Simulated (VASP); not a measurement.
# B2W (P6/mmm) in VASP: a series of runs

Runs on B2W. Level: PBEsol. Tasks: single point.

All numbers are computed with VASP 6.6.1; they aren't measurements. Logs are shortened: lines on timing, memory, paths and dates and some standing lists are left out, and cuts for length are marked.

## (1) The cell of the first run

It takes space group P6/mmm (No. 191, hexagonal). Conventional cell: a = 3.020 Å, b = 3.020 Å, c = 3.050 Å, α = 90.00°, β = 90.00°, γ = 120.00°. B (site symmetry -6m2) has 3 B at 1.74 Å and 6 W at 2.32 Å within 2.4 Å. W (site symmetry 6/mmm) has 12 B at 2.32 Å and 8 W at 3.02 to 3.05 Å within 3.1 Å.

## (2) Single point, PBEsol

The input, INCAR:

```
SYSTEM = B2W
PREC = Accurate
ENCUT = 500
EDIFF = 1E-6
ISMEAR = 0
SIGMA = 0.1
LREAL = .False.
LASPH = .True.
NELM = 120
ALGO = Normal
ISIF = 2
LWAVE = .False.
LCHARG = .False.
GGA = PS
NBANDS = 17
GGA_COMPAT = .False.
```

The input, KPOINTS:

```
Automatic mesh
0
Gamma
  6 6 6
  0 0 0
```

The input, POSCAR:

```
B2W
1.0
    3.0200014205      0.0000000000      0.0000000000
   -1.5100007103      2.6153979496      0.0000000000
    0.0000000000      0.0000000000      3.0500000000
B W
2 1
Direct
    0.3333333333      0.6666666667      0.5000000000
    0.6666666667      0.3333333333      0.5000000000
    0.0000000000      0.0000000000      0.0000000000
```

Potentials or basis: VASP PAW PBE potentials, release 64 (B, W_sv).

Run with:

```bash
$ cat potpaw_PBE.64/B/POTCAR potpaw_PBE.64/W_sv/POTCAR > POTCAR
$ mpirun -np 1 vasp_std > vasp.out
```

OUTCAR:

```text
SYSTEM = B2W
   PREC = Accurate
   ENCUT = 500
   EDIFF = 1E-6
   ISMEAR = 0
   LREAL = .False.
   LASPH = .True.
   NELM = 120
   ISIF = 2
   GGA = PS

 ion  position               nearest neighbor table
   1  0.333  0.667  0.500-   2 1.74   2 1.74   2 1.74   3 2.32   3 2.32   3 2.32   3 2.32   3 2.32
                             3 2.32
   2  0.667  0.333  0.500-   1 1.74   1 1.74   1 1.74   3 2.32   3 2.32   3 2.32   3 2.32   3 2.32
                             3 2.32
   3  0.000  0.000  0.000-   1 2.32   2 2.32   1 2.32   2 2.32   2 2.32   2 2.32   1 2.32   1 2.32
                             2 2.32   2 2.32   1 2.32   1 2.32

  LATTYP: Found a hexagonal cell.
 ALAT       =     3.0200014205
 C/A-ratio  =     1.0099332998

  Lattice vectors:

 A1 = (   3.0200014205,   0.0000000000,   0.0000000000)
 A2 = (  -1.5100007103,   2.6153979496,   0.0000000000)
 A3 = (   0.0000000000,   0.0000000000,   3.0500000000)

Analysis of symmetry for initial positions (statically):
=====================================================================
 Subroutine PRICEL returns:
 Original cell was already a primitive cell.

 Routine SETGRP: Setting up the symmetry group for a
 hexagonal supercell.

 Subroutine GETGRP returns: Found 24 space group operations
 (whereof 24 operations were pure point group operations)
 out of a pool of 24 trial point group operations.

The static configuration has the point symmetry D_6h.

Analysis of symmetry for dynamics (positions and initial velocities):
=====================================================================
 Subroutine PRICEL returns:
 Original cell was already a primitive cell.

 Routine SETGRP: Setting up the symmetry group for a
 hexagonal supercell.

 Subroutine GETGRP returns: Found 24 space group operations
 (whereof 24 operations were pure point group operations)
 out of a pool of 24 trial point group operations.

The dynamic configuration has the point symmetry D_6h.

 Subroutine INISYM returns: Found 24 space group operations
 (whereof 24 operations are pure point group operations),
 and found     1 'primitive' translations

----------------------------------------------------------------------------------------

                                     Primitive cell

  volume of cell :      24.0904

  direct lattice vectors                    reciprocal lattice vectors
     3.020001420  0.000000000  0.000000000     0.331125672  0.191175496  0.000000000
    -1.510000710  2.615397950  0.000000000     0.000000000  0.382350992  0.000000000
     0.000000000  0.000000000  3.050000000     0.000000000  0.000000000  0.327868852

  length of vectors
     3.020001420  3.020001421  3.050000000     0.382350992  0.382350992  0.327868852

  position of ions in fractional coordinates (direct lattice)
     0.333333333  0.666666667  0.500000000
     0.666666667  0.333333333  0.500000000
     0.000000000  0.000000000  0.000000000

  ion indices of the primitive-cell ions
   primitive index   ion index
                 1           1
                 2           2
                 3           3

----------------------------------------------------------------------------------------

 KPOINTS: Automatic mesh

Automatic generation of k-mesh.
 Grid dimensions read from file:
 generate k-points for:    6    6    6

 Generating k-lattice:

  Cartesian coordinates                     Fractional coordinates (reciprocal lattice)
     0.055187612  0.031862583  0.000000000     0.166666667 -0.000000000  0.000000000
     0.000000000  0.063725165  0.000000000     0.000000000  0.166666667  0.000000000
     0.000000000  0.000000000  0.054644809     0.000000000  0.000000000  0.166666667

  Length of vectors
     0.063725165  0.063725165  0.054644809

  Shift w.r.t. Gamma in fractional coordinates (k-lattice)
     0.000000000  0.000000000  0.000000000

 Subroutine IBZKPT returns following result:
 ===========================================

 Found     28 irreducible k-points:

 Following reciprocal coordinates:
            Coordinates               Weight
  0.000000  0.000000  0.000000      1.000000
  0.166667 -0.000000  0.000000      6.000000
  0.333333  0.000000  0.000000      6.000000
  0.500000  0.000000  0.000000      3.000000
  0.166667  0.166667  0.000000      6.000000
  0.333333  0.166667  0.000000     12.000000
[... 16 lines left out ...]
  0.166667 -0.000000  0.500000      6.000000
  0.333333  0.000000  0.500000      6.000000
 [... further k-points ...]
   k-points           NKPTS =     28   k-points in BZ     NKDIM =     28   number of bands    NBANDS=     17
   number of dos      NEDOS =    301   number of ions     NIONS =      3
   total plane-waves  NPLWV =  13824
   dimension x,y,z NGX =    24 NGY =   24 NGZ =   24
   dimension x,y,z NGXF=    48 NGYF=   48 NGZF=   48
   ions per type =               2   1
   NGX,Y,Z   is equivalent  to a cutoff of  13.21, 13.21, 13.08 a.u.
   NGXF,Y,Z  is equivalent  to a cutoff of  26.42, 26.42, 26.16 a.u.
 SYSTEM =  B2W
   PREC   = accura    normal or accurate (medium, high low for compatibility)
   ISTART =      0    job   : 0-new  1-cont  2-samecut
   ICHARG =      2    charge: 1-file 2-atom 10-const
   ISPIN  =      1    spin polarized calculation?
   LNONCOLLINEAR =      F non collinear calculations
   LSORBIT =      F    spin-orbit coupling
   LASPH  =      T    aspherical Exc in radial PAW
   ENCUT  =  500.0 eV  36.75 Ry    6.06 a.u.   5.51  5.51  5.56*2*pi/ulx,y,z
   NELM   =    120;   NELMIN=  2; NELMDL= -5     # of ELM steps
   EDIFF  = 0.1E-05   stopping-criterion for ELM
   LREAL  =      F    real-space projection
   EDIFFG = 0.1E-04   stopping-criterion for IOM
   NSW    =      0    number of steps for IOM
   IBRION =     -1    ionic relax: 0-MD 1-quasi-New 2-CG
   NFREE  =      0    steps in history (QN), initial steepest desc. (CG)
   ISIF   =      2    stress and relaxation
   ISYM   =      2    0-nonsym 1-usesym 2-fastsym
   POTIM  = 0.5000    time-step for ionic-motion
   TEBEG  =    0.0;   TEEND  =   0.0 temperature during run
   PSTRESS=    0.0 pullay stress
   NELECT =      20.0000    total number of electrons
   NUPDOWN=      -1.0000    fix difference up-down
   EMIN   =  10.00;   EMAX   =-10.00  energy-range for DOS
   EFERMI =   0.00;   METHOD = LEGACY
   ISMEAR =     0;   SIGMA  =   0.10  broadening in eV -4-tet -1-fermi 0-gaus
   EFERMI_NEDOS =   21; number of points for ismear=-14 and -15
   IALGO  =     38    algorithm
   IMIX   =      4    mixing-type and parameters
     AMIX     =   0.40;   BMIX     =  1.00
     AMIX_MAG =   1.60;   BMIX_MAG =  1.00
  volume/ion in A,a.u.               =       8.03        54.19
  Fermi-wavevector in a.u.,A,eV,Ry     =   1.538638  2.907605 32.210544  2.367408
  Thomas-Fermi vector in A             =   2.644979
   LORBIT       =      0    0 simple, 1 ext, 2 COOP (PROOUT), +10 PAW based schemes
   GGA     = PS    functional components
   LHFCALC =     F    Hartree Fock is set to
   AEXX    =    0.0000 exact exchange contribution
   IVDW    =     0    specifies the selected vdW correction
   LEPSILON=     F    determine dielectric tensor
   LRPA    =     F    only Hartree local field effects (RPA)
 non-spin polarized calculation
 Gauss-broadening in eV      SIGMA  =   0.10
  energy-cutoff  :      500.00
  volume of cell :       24.09
 maximum number of plane-waves:       636
 NGX is ok and might be reduce to    24
   NGX = 11   NGY = 11   NGZ = 11

 number of electron      19.9999997 magnetization

 Free energy of the ion-electron system (eV)
  ---------------------------------------------------
  ext. energy  EPLUGINS =         0.00000000
  ---------------------------------------------------
  free energy    TOTEN  =       -27.99812468 eV

  energy without entropy =      -27.98797923  energy(sigma->0) =      -27.99305196

 E-fermi :  13.4233     XC(G=0): -14.1236

 val. band max:       13.4197699631   @ k =   0.3333   0.0000   0.1667
 cond. band min:      13.6118441634   @ k =   0.1667  -0.0000   0.5000
 fundamental gap:      0.1920742003
 Fermi energy:        13.4232626833

 k-point     1 :       0.0000    0.0000    0.0000
  band No.  band energies     occupation
      1     -61.5639      2.00000
      2     -25.9506      2.00000
      3     -25.6357      2.00000
      4     -25.6357      2.00000
      5      -3.2607      2.00000
      6       7.2312      2.00000
[... 9 lines left out ...]
     16      17.2517      0.00000
     17      21.2112      0.00000

 k-point     2 :       0.1667   -0.0000    0.0000
  band No.  band energies     occupation
      1     -61.5545      2.00000
      2     -25.9269      2.00000
      3     -25.7937      2.00000
      4     -25.6726      2.00000
      5      -2.6200      2.00000
      6       6.0606      2.00000
[... 9 lines left out ...]
     16      19.8974      0.00000
     17      20.4030      0.00000

 k-point     3 :       0.3333    0.0000    0.0000
  band No.  band energies     occupation
      1     -61.5361      2.00000
      2     -26.0981      2.00000
      3     -25.8790      2.00000
      4     -25.7455      2.00000
      5      -0.9665      2.00000
      6       3.9243      2.00000
[... 9 lines left out ...]
     16      22.6219      0.00000
     17      23.7575      0.00000

 k-point     4 :       0.5000    0.0000    0.0000
  band No.  band energies     occupation
      1     -61.5269      2.00000
      2     -26.2451      2.00000
      3     -25.8549      2.00000
      4     -25.7816      2.00000
      5       0.6365      2.00000
      6       2.2303      2.00000
[... 9 lines left out ...]
     16      23.2154      0.00000
     17      27.1997      0.00000

 k-point     5 :       0.1667    0.1667    0.0000
  band No.  band energies     occupation
      1     -61.5407      2.00000
      2     -25.9943      2.00000
      3     -25.8910      2.00000
      4     -25.7578      2.00000
      5      -1.4552      2.00000
      6       4.7889      2.00000
[... 9 lines left out ...]
     16      21.8965      0.00000
     17      23.1216      0.00000

 k-point     6 :       0.3333    0.1667    0.0000
  band No.  band energies     occupation
      1     -61.5269      2.00000
      2     -26.1691      2.00000
      3     -25.8628      2.00000
      4     -25.8550      2.00000
      5       0.4841      2.00000
      6       3.0559      2.00000
[... 9 lines left out ...]
     16      22.5716      0.00000
     17      25.0169      0.00000

 k-point     7 :       0.3333    0.3333    0.0000
  band No.  band energies     occupation
      1     -61.5222      2.00000
      2     -26.0641      2.00000
      3     -26.0641      2.00000
      4     -25.8430      2.00000
      5       2.6682      2.00000
      6       2.7632      2.00000
[... 9 lines left out ...]
     16      24.5911      0.00000
     17      24.5911      0.00000

 k-point     8 :       0.0000    0.0000    0.1667
  band No.  band energies     occupation
      1     -61.5595      2.00000
      2     -26.0628      2.00000
      3     -25.6256      2.00000
      4     -25.6256      2.00000
      5      -2.6902      2.00000
      6       6.0955      2.00000
[... 9 lines left out ...]
     16      19.6017      0.00000
     17      21.2502      0.00000
[... 203 lines left out ...]
      1     -61.5278      2.00000
      2     -26.2063      2.00000
      3     -25.9526      2.00000
      4     -25.7219      2.00000
      5      -0.1090      2.00000
      6       4.8612      2.00000
[... 9 lines left out ...]
     16      22.3109      0.00000
     17      26.0495      0.00000

 k-point    20 :       0.3333    0.1667    0.3333
  band No.  band energies     occupation
      1     -61.5140      2.00000
      2     -26.1612      2.00000
      3     -26.1219      2.00000
      4     -25.8229      2.00000
      5       0.8085      2.00000
      6       3.0765      2.00000
[... 9 lines left out ...]
     16      22.3977      0.00000
     17      24.4269      0.00000

 k-point    21 :       0.3333    0.3333    0.3333
  band No.  band energies     occupation
      1     -61.5095      2.00000
      2     -26.1457      2.00000
      3     -26.0192      2.00000
      4     -26.0192      2.00000
      5       1.8927      2.00000
      6       1.8927      2.00000
[... 9 lines left out ...]
     16      23.7180      0.00000
     17      23.7180      0.00000

 k-point    22 :       0.0000    0.0000    0.5000
  band No.  band energies     occupation
      1     -61.5464      2.00000
      2     -26.3864      2.00000
      3     -25.5952      2.00000
      4     -25.5951      2.00000
      5       0.3101      2.00000
      6       2.0145      2.00000
[... 9 lines left out ...]
     16      24.3555      0.00000
     17      26.2750      0.00000

 k-point    23 :       0.1667   -0.0000    0.5000
  band No.  band energies     occupation
      1     -61.5373      2.00000
      2     -26.3550      2.00000
      3     -25.7465      2.00000
      4     -25.6295      2.00000
      5       0.3132      2.00000
      6       2.9214      2.00000
[... 9 lines left out ...]
     16      23.6587      0.00000
     17      26.1188      0.00000

 k-point    24 :       0.3333    0.0000    0.5000
  band No.  band energies     occupation
      1     -61.5189      2.00000
      2     -26.2915      2.00000
      3     -26.0390      2.00000
      4     -25.6974      2.00000
      5       0.3602      2.00000
      6       4.8619      2.00000
[... 9 lines left out ...]
     16      24.6582      0.00000
     17      25.2903      0.00000

 [... further k-points ...]
[... 5 lines left out ...]
  --------------------------------------------------------------------------------------
  -------------------------------------------------------------------------------------
  Total        4.0135266      4.0135266      5.9826703     -0.0000000     -0.0000000      0.0000000
  in kB      266.9266638    266.9266638    397.8880398     -0.0000000     -0.0000000      0.0000000
  external PRESSURE =     310.5804558 kB  Pullay stress =       0.0000000 kB

 VOLUME and BASIS-vectors are now :
 -----------------------------------------------------------------------------
  energy-cutoff  :      500.00
  volume of cell :       24.09
      direct lattice vectors                 reciprocal lattice vectors
     3.020001420  0.000000000  0.000000000     0.331125672  0.191175496  0.000000000
    -1.510000710  2.615397950  0.000000000     0.000000000  0.382350992  0.000000000
     0.000000000  0.000000000  3.050000000     0.000000000  0.000000000  0.327868852

 POSITION                                       TOTAL-FORCE (eV/Angst)
 -----------------------------------------------------------------------------------
     -0.00000      1.74360      1.52500         0.000000      0.000000      0.000000
      1.51000      0.87180      1.52500        -0.000000     -0.000000     -0.000000
      0.00000      0.00000      0.00000         0.000000      0.000000      0.000000
 -----------------------------------------------------------------------------------
    total drift:                               -0.000000      0.000000      0.000000

  FREE ENERGIE OF THE ION-ELECTRON SYSTEM (eV)
  ---------------------------------------------------
  free  energy   TOTEN  =       -27.9981246787 eV

  energy  without entropy=      -27.9879792343  energy(sigma->0) =      -27.99305196
```

Wall time 22 s (1 thread of Intel Xeon 8259CL, shared host); peak memory 0.14 GiB.

Results:

```yaml
Free_energy: -27.9981 eV
Pressure: 31.1 GPa
Band_gap_on_the_k_mesh: zero (bands 10 and 11 overlap by 4.79 eV)
```

Stress tensor (GPa, compression positive):
```
26.69  0.00  0.00
 0.00 26.69  0.00
 0.00  0.00 39.79
```

Caveat: the k points lie up to 0.40 Å⁻¹ apart, too coarse for converged energies and pressures of a metal; the PAW data sets were made with another functional, which shifts forces and pressure a little; spin-orbit coupling is left out, which moves the levels of the heavy elements.

## (3) Single point, PBEsol

This run uses another cell than the first one, of 8.68 Å³/atom.

The input, INCAR:

```
PREC = Accurate ; ENCUT = 500
EDIFF = 1E-6 ; ISMEAR = 0
SIGMA = 0.1 ; LREAL = False
LASPH = True ; NELM = 120
ALGO = Normal ; ISIF = 2
LWAVE = False ; LCHARG = False
GGA = PS ; NBANDS = 17
GGA_COMPAT = False
```

The input, KPOINTS:

```
Automatic mesh
0
Gamma
  6 6 6
```

The input, POSCAR:

```
B2W
1.0
    3.0035005228      0.0000000000      0.0000000000
   -1.5017502614      2.6011077530      0.0000000000
    0.0000000000      0.0000000000      3.3346183925
B W
2 1
Direct
    0.3333333333      0.6666666667      0.5000000000
    0.6666666667      0.3333333333      0.5000000000
    0.0000000000      0.0000000000      0.0000000000
```

Potentials or basis: VASP PAW PBE potentials, release 64 (B, W_sv).

Run with:

```bash
$ cat potpaw_PBE.64/B/POTCAR potpaw_PBE.64/W_sv/POTCAR > POTCAR
$ mpirun -np 1 vasp_std > vasp.out
```

It took 25 s on 1 thread of Intel Xeon 8259CL, shared host; peak memory 0.14 GiB.

Results (log left out):

| Item | Value |
| --- | --- |
| Free energy | -28.2377 eV |
| Pressure | 1.1 GPa |
| Band gap on the k mesh | zero (bands 10 and 11 overlap by 3.46 eV) |

Stress tensor (GPa, compression positive):
```
0.96 0.00 0.00
0.00 0.96 0.00
0.00 0.00 1.33
```

Levels at points of the mesh, in eV from the Fermi level:
| k point | band 7 | band 8 | band 9 | band 10 | band 11 | band 12 | band 13 | band 14 |
| --- | --- | --- | --- | --- | --- | --- | --- | --- |
| (0.00, 0.00, 0.00) | -4.93 | -4.93 | -4.40 | 0.49 | 0.49 | 2.43 | 2.43 | 4.23 |
| (0.50, 0.00, 0.00) | -6.50 | -5.56 | -4.82 | -0.59 | 1.17 | 2.22 | 2.88 | 5.12 |
| (0.00, 0.00, 0.50) | -2.32 | -2.32 | -2.19 | -2.19 | -2.19 | -2.19 | -0.81 | 4.58 |
| (0.50, 0.00, 0.50) | -7.24 | -6.94 | -4.57 | 0.89 | 2.54 | 3.53 | 4.52 | 4.63 |

Caveat: the k points lie up to 0.40 Å⁻¹ apart, too coarse for converged energies and pressures of a metal; the PAW data sets were made with another functional, which shifts forces and pressure a little; spin-orbit coupling is left out, which moves the levels of the heavy elements.
